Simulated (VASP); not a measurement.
# Si (R-3) in VASP: single point with PBE

Aim: the single point of Si with PBE.

Everything below comes from runs of VASP 6.6.1. Logs are shortened: lines on timing, memory, paths and dates and some standing lists are left out, and cuts for length are marked.

## Step 1: The cell of the first run

Symmetry: R-3, No. 148, trigonal system. The conventional cell has a = 9.426 Å, b = 9.426 Å, c = 5.652 Å, α = 90.00°, β = 90.00°, γ = 120.00°. Si (site symmetry 1) has 4 Si at 2.34 to 2.38 Å within 3.1 Å. Si (site symmetry 3) has 4 Si at 2.38 to 2.41 Å within 3.1 Å.

## Step 2: Single point, PBE

INCAR

```
PREC = Accurate
ENCUT = 520
EDIFF = 1E-7
ISMEAR = 0
SIGMA = 0.05
LREAL = False
LASPH = True
NELM = 80
ALGO = Normal
ISIF = 2
LWAVE = False
LCHARG = True
GGA = PE
LELF = True
LVHAR = True
NBANDS = 26
```

KPOINTS

```
Automatic mesh
0
Gamma
  5 5 5
```

POSCAR

```
Si
1.0
    4.7132350000      2.7211880000      1.8839990000
   -4.7132350000      2.7211880000      1.8839990000
    0.0000000000     -5.4423750000      1.8839990000
Si
8
Direct
    0.0171020000      0.7149110000      0.5187600000
    0.9828980000      0.2850890000      0.4812390000
    0.7128450000      0.7128450000      0.7128450000
    0.2850890000      0.4812390000      0.9828980000
    0.4812390000      0.9828980000      0.2850890000
    0.7149110000      0.5187600000      0.0171020000
    0.2871550000      0.2871550000      0.2871550000
    0.5187600000      0.0171020000      0.7149110000
```

Potentials or basis: VASP PAW PBE potentials, release 64 (Si).

Launch:

```sh
> cat potpaw_PBE.64/Si/POTCAR > POTCAR
> mpirun -np 1 vasp_std > vasp.out
```

OUTCAR:

```text
PREC = Accurate
   ENCUT = 520
   EDIFF = 1E-7
   ISMEAR = 0
   LREAL = False
   LASPH = True
   NELM = 80
   ISIF = 2
   GGA = PE

 ion  position               nearest neighbor table
   1  0.017  0.715  0.519-   2 2.34   3 2.38   6 2.38   8 2.38
   2  0.983  0.285  0.481-   1 2.34   7 2.38   4 2.38   5 2.38
   3  0.713  0.713  0.713-   8 2.38   6 2.38   1 2.38   7 2.41
   4  0.285  0.481  0.983-   6 2.34   7 2.38   2 2.38   5 2.38
   5  0.481  0.983  0.285-   8 2.34   7 2.38   4 2.38   2 2.38
   6  0.715  0.519  0.017-   4 2.34   3 2.38   1 2.38   8 2.38
   7  0.287  0.287  0.287-   5 2.38   4 2.38   2 2.38   3 2.41
   8  0.519  0.017  0.715-   5 2.34   3 2.38   6 2.38   1 2.38

  LATTYP: Found a trigonal (rhomboedric) cell.
 ALAT       =     5.7592447880
 COS(alpha) =    -0.3394826968

  Lattice vectors:

 A1 = (   4.7132350000,   2.7211880000,   1.8839990000)
 A2 = (  -4.7132350000,   2.7211880000,   1.8839990000)
 A3 = (   0.0000000000,  -5.4423750000,   1.8839990000)

Analysis of symmetry for initial positions (statically):
=====================================================================
 Subroutine PRICEL returns:
 Original cell was already a primitive cell.

 Routine SETGRP: Setting up the symmetry group for a
 trigonal (rhombohedral) supercell.

 Subroutine GETGRP returns: Found  6 space group operations
 (whereof  6 operations were pure point group operations)
 out of a pool of 12 trial point group operations.

The static configuration has the point symmetry S_6 .

Analysis of symmetry for dynamics (positions and initial velocities):
=====================================================================
 Subroutine PRICEL returns:
 Original cell was already a primitive cell.

 Routine SETGRP: Setting up the symmetry group for a
 trigonal (rhombohedral) supercell.

 Subroutine GETGRP returns: Found  6 space group operations
 (whereof  6 operations were pure point group operations)
 out of a pool of 12 trial point group operations.

The dynamic configuration has the point symmetry S_6 .

 Subroutine INISYM returns: Found  6 space group operations
 (whereof  6 operations are pure point group operations),
 and found     1 'primitive' translations

----------------------------------------------------------------------------------------

                                     Primitive cell

  volume of cell :     144.9805

  direct lattice vectors                    reciprocal lattice vectors
     4.713235000  2.721188000  1.883999000     0.106084250  0.061247766  0.176928604
    -4.713235000  2.721188000  1.883999000    -0.106084250  0.061247766  0.176928604
     0.000000000 -5.442375000  1.883999000     0.000000000 -0.122495533  0.176928636

  length of vectors
     5.759244788  5.759244788  5.759244557     0.215195000  0.215195000  0.215195023

  position of ions in fractional coordinates (direct lattice)
     0.017102000  0.714911000  0.518760000
     0.982898000  0.285089000  0.481239000
     0.712845000  0.712845000  0.712845000
     0.285089000  0.481239000  0.982898000
     0.481239000  0.982898000  0.285089000
     0.714911000  0.518760000  0.017102000
     0.287155000  0.287155000  0.287155000
     0.518760000  0.017102000  0.714911000

  ion indices of the primitive-cell ions
   primitive index   ion index
                 1           1
                 2           2
                 3           3
                 4           4
                 5           5
                 6           6
                 7           7
                 8           8

----------------------------------------------------------------------------------------

 KPOINTS: Automatic mesh

Automatic generation of k-mesh.
 Grid dimensions read from file:
 generate k-points for:    5    5    5

 Generating k-lattice:

  Cartesian coordinates                     Fractional coordinates (reciprocal lattice)
     0.021216850  0.012249553  0.035385721     0.200000000 -0.000000000 -0.000000000
    -0.021216850  0.012249553  0.035385721    -0.000000000  0.200000000 -0.000000000
     0.000000000 -0.024499107  0.035385727     0.000000000  0.000000000  0.200000000

  Length of vectors
     0.043039000  0.043039000  0.043039005

  Shift w.r.t. Gamma in fractional coordinates (k-lattice)
     0.000000000  0.000000000  0.000000000

 Subroutine IBZKPT returns following result:
 ===========================================

 Found     23 irreducible k-points:

 Following reciprocal coordinates:
            Coordinates               Weight
  0.000000  0.000000  0.000000      1.000000
  0.200000  0.000000  0.000000      6.000000
  0.400000  0.000000 -0.000000      6.000000
  0.200000  0.200000 -0.000000      6.000000
  0.400000  0.200000  0.000000      6.000000
 -0.400000  0.000000 -0.200000      6.000000
[... 15 lines left out ...]
  0.400000  0.400000  0.400000      2.000000
 -0.400000  0.400000  0.400000      6.000000
   k-points           NKPTS =     23   k-points in BZ     NKDIM =     23   number of bands    NBANDS=     26
   number of dos      NEDOS =    301   number of ions     NIONS =      8
   total plane-waves  NPLWV = 110592
   dimension x,y,z NGX =    48 NGY =   48 NGZ =   48
   dimension x,y,z NGXF=    96 NGYF=   96 NGZF=   96
   ions per type =               8
   NGX,Y,Z   is equivalent  to a cutoff of  13.86, 13.86, 13.86 a.u.
   NGXF,Y,Z  is equivalent  to a cutoff of  27.71, 27.71, 27.71 a.u.
 SYSTEM =  unknown system
   PREC   = accura    normal or accurate (medium, high low for compatibility)
   ISTART =      0    job   : 0-new  1-cont  2-samecut
   ICHARG =      2    charge: 1-file 2-atom 10-const
   ISPIN  =      1    spin polarized calculation?
   LNONCOLLINEAR =      F non collinear calculations
   LSORBIT =      F    spin-orbit coupling
   LASPH  =      T    aspherical Exc in radial PAW
   ENCUT  =  520.0 eV  38.22 Ry    6.18 a.u.  10.71 10.71 10.71*2*pi/ulx,y,z
   NELM   =     80;   NELMIN=  2; NELMDL= -5     # of ELM steps
   EDIFF  = 0.1E-06   stopping-criterion for ELM
   LREAL  =      F    real-space projection
   EDIFFG = 0.1E-05   stopping-criterion for IOM
   NSW    =      0    number of steps for IOM
   IBRION =     -1    ionic relax: 0-MD 1-quasi-New 2-CG
   NFREE  =      0    steps in history (QN), initial steepest desc. (CG)
   ISIF   =      2    stress and relaxation
   ISYM   =      2    0-nonsym 1-usesym 2-fastsym
   POTIM  = 0.5000    time-step for ionic-motion
   TEBEG  =    0.0;   TEEND  =   0.0 temperature during run
   PSTRESS=    0.0 pullay stress
   NELECT =      32.0000    total number of electrons
   NUPDOWN=      -1.0000    fix difference up-down
   EMIN   =  10.00;   EMAX   =-10.00  energy-range for DOS
   EFERMI =   0.00;   METHOD = LEGACY
   ISMEAR =     0;   SIGMA  =   0.05  broadening in eV -4-tet -1-fermi 0-gaus
   EFERMI_NEDOS =   21; number of points for ismear=-14 and -15
   IALGO  =     38    algorithm
   IMIX   =      4    mixing-type and parameters
     AMIX     =   0.40;   BMIX     =  1.00
     AMIX_MAG =   1.60;   BMIX_MAG =  1.00
  volume/ion in A,a.u.               =      18.12       122.30
  Fermi-wavevector in a.u.,A,eV,Ry     =   0.989361  1.869622 13.317874  0.978836
  Thomas-Fermi vector in A             =   2.120955
   LORBIT       =      0    0 simple, 1 ext, 2 COOP (PROOUT), +10 PAW based schemes
   GGA     = PE    functional components
   LHFCALC =     F    Hartree Fock is set to
   AEXX    =    0.0000 exact exchange contribution
   IVDW    =     0    specifies the selected vdW correction
   LEPSILON=     F    determine dielectric tensor
   LRPA    =     F    only Hartree local field effects (RPA)
 non-spin polarized calculation
 Gauss-broadening in eV      SIGMA  =   0.05
  energy-cutoff  :      520.00
  volume of cell :      144.98
 maximum number of plane-waves:      3925
 NGX is ok and might be reduce to    48
   NGX = 21   NGY = 21   NGZ = 21

 number of electron      31.9999999 magnetization

 Free energy of the ion-electron system (eV)
  ---------------------------------------------------
  ext. energy  EPLUGINS =         0.00000000
  ---------------------------------------------------
  free energy    TOTEN  =       -42.10788377 eV

  energy without entropy =      -42.10788287  energy(sigma->0) =      -42.10788332

 E-fermi :   7.1663     XC(G=0): -10.0061

 val. band max:        7.0250788769   @ k =  -0.4000   0.4000   0.4000
 cond. band min:       7.2979991931   @ k =   0.4000   0.4000   0.4000
 fundamental gap:      0.2729203162
 Fermi energy:         7.1662841235

 k-point     1 :       0.0000    0.0000    0.0000
  band No.  band energies     occupation
      1      -5.6081      2.00000
      2      -1.1646      2.00000
      3      -0.7893      2.00000
      4      -0.7893      2.00000
      5      -0.5452      2.00000
      6       0.6286      2.00000
[... 18 lines left out ...]
     25      12.3174      0.00000
     26      12.8696      0.00000

 k-point     2 :       0.2000    0.0000    0.0000
  band No.  band energies     occupation
      1      -5.3692      2.00000
      2      -1.9003      2.00000
      3      -1.4173      2.00000
      4      -0.9781      2.00000
      5      -0.6871      2.00000
      6       0.4487      2.00000
[... 18 lines left out ...]
     25      12.0189      0.00000
     26      12.1606      0.00000

 k-point     3 :       0.4000    0.0000   -0.0000
  band No.  band energies     occupation
      1      -4.7053      2.00000
      2      -3.2890      2.00000
      3      -1.7769      2.00000
      4      -1.2981      2.00000
      5      -0.8416      2.00000
      6       0.1551      2.00000
[... 18 lines left out ...]
     25      11.8068      0.00000
     26      12.1793      0.00000

 k-point     4 :       0.2000    0.2000   -0.0000
  band No.  band energies     occupation
      1      -4.9125      2.00000
      2      -2.5303      2.00000
      3      -2.3450      2.00000
      4      -1.5198      2.00000
      5      -0.3448      2.00000
      6       0.5166      2.00000
[... 18 lines left out ...]
     25      11.6045      0.00000
     26      11.8585      0.00000

 k-point     5 :       0.4000    0.2000    0.0000
  band No.  band energies     occupation
      1      -4.2718      2.00000
      2      -3.5410      2.00000
      3      -2.6103      2.00000
      4      -1.6178      2.00000
      5      -0.3811      2.00000
      6       0.8031      2.00000
[... 18 lines left out ...]
     25      11.4400      0.00000
     26      11.6647      0.00000

 k-point     6 :      -0.4000    0.0000   -0.2000
  band No.  band energies     occupation
      1      -4.2756      2.00000
      2      -3.5323      2.00000
      3      -2.5838      2.00000
      4      -1.7342      2.00000
      5      -0.0682      2.00000
      6       0.4572      2.00000
[... 398 lines left out ...]
 k-point    20 :       0.2000   -0.2000   -0.4000
  band No.  band energies     occupation
      1      -4.4711      2.00000
      2      -3.1547      2.00000
      3      -2.1687      2.00000
      4      -1.6986      2.00000
      5      -0.9817      2.00000
      6       0.1943      2.00000
[... 18 lines left out ...]
     25      11.0569      0.00000
     26      11.5411      0.00000

 k-point    21 :      -0.4000   -0.4000    0.2000
  band No.  band energies     occupation
      1      -3.8964      2.00000
      2      -3.4790      2.00000
      3      -2.7919      2.00000
      4      -1.6168      2.00000
      5      -0.9217      2.00000
      6      -0.4045      2.00000
[... 18 lines left out ...]
     25      10.6770      0.00000
     26      11.0378      0.00000

 k-point    22 :       0.4000    0.4000    0.4000
  band No.  band energies     occupation
      1      -3.5088      2.00000
      2      -3.5088      2.00000
      3      -3.4693      2.00000
      4      -1.3294      2.00000
      5      -0.6266      2.00000
      6      -0.6266      2.00000
[... 18 lines left out ...]
     25      10.5316      0.00000
     26      10.6927      0.00000

 k-point    23 :      -0.4000    0.4000    0.4000
  band No.  band energies     occupation
      1      -3.8035      2.00000
      2      -3.0690      2.00000
      3      -2.6079      2.00000
      4      -2.1855      2.00000
      5      -1.5181      2.00000
      6      -0.9057      2.00000
[... 18 lines left out ...]
     25      11.0081      0.00000
     26      11.2168      0.00000

------------------------ aborting loop because EDIFF is reached ----------------------------------------

  FORCE on cell =-STRESS in cart. coord.  units (eV):
  Direction    XX          YY          ZZ          XY          YZ          ZX
  --------------------------------------------------------------------------------------
  -------------------------------------------------------------------------------------
  Total        0.7831734      0.7831735      0.8764316      0.0000000      0.0000002      0.0000000
  in kB        8.6548395      8.6548405      9.6854340      0.0000001      0.0000017      0.0000000
  external PRESSURE =       8.9983713 kB  Pullay stress =       0.0000000 kB

 VOLUME and BASIS-vectors are now :
 -----------------------------------------------------------------------------
  energy-cutoff  :      520.00
  volume of cell :      144.98
      direct lattice vectors                 reciprocal lattice vectors
     4.713235000  2.721188000  1.883999000     0.106084250  0.061247766  0.176928604
    -4.713235000  2.721188000  1.883999000    -0.106084250  0.061247766  0.176928604
     0.000000000 -5.442375000  1.883999000     0.000000000 -0.122495533  0.176928636

 POSITION                                       TOTAL-FORCE (eV/Angst)
 -----------------------------------------------------------------------------------
     -3.28894     -0.83134      2.35646        -0.078992      0.057519      0.086578
      3.28894      0.83135      3.29554         0.078992     -0.057519     -0.086578
      0.00000      0.00000      4.02900        -0.000000      0.000000      0.108779
     -0.92450     -3.26398      3.29554        -0.089309     -0.039649     -0.086578
     -2.36444      2.43263      3.29554         0.010317      0.097169     -0.086578
      0.92451      3.26398      2.35646         0.089309      0.039649      0.086578
      0.00000      0.00000      1.62300        -0.000000     -0.000000     -0.108779
      2.36443     -2.43263      2.35646        -0.010317     -0.097169      0.086578
 -----------------------------------------------------------------------------------
    total drift:                               -0.000000      0.000000      0.000506

  FREE ENERGIE OF THE ION-ELECTRON SYSTEM (eV)
  ---------------------------------------------------
  free  energy   TOTEN  =       -42.1078837719 eV

  energy  without entropy=      -42.1078828691  energy(sigma->0) =      -42.10788332
```

It took 6.2 min on 1 thread of Intel Xeon 8259CL, shared host; peak memory 0.33 GiB.

Results:

* Free energy: -42.1079 eV
* Pressure: 0.9 GPa
* Largest force: 0.131 eV/Å
* Band gap on the k mesh: 0.27 eV (least direct gap 0.73 eV)

Forces on the atoms (eV/Å):
```
Si  -0.079  0.058  0.087
Si   0.079 -0.058 -0.087
Si   0.000  0.000  0.109
Si  -0.089 -0.040 -0.087
Si   0.010  0.097 -0.087
Si   0.089  0.040  0.087
Si   0.000  0.000 -0.109
Si  -0.010 -0.097  0.087
```

Caveat: an odd mesh through Γ misses points on the zone boundary, where band edges can lie.
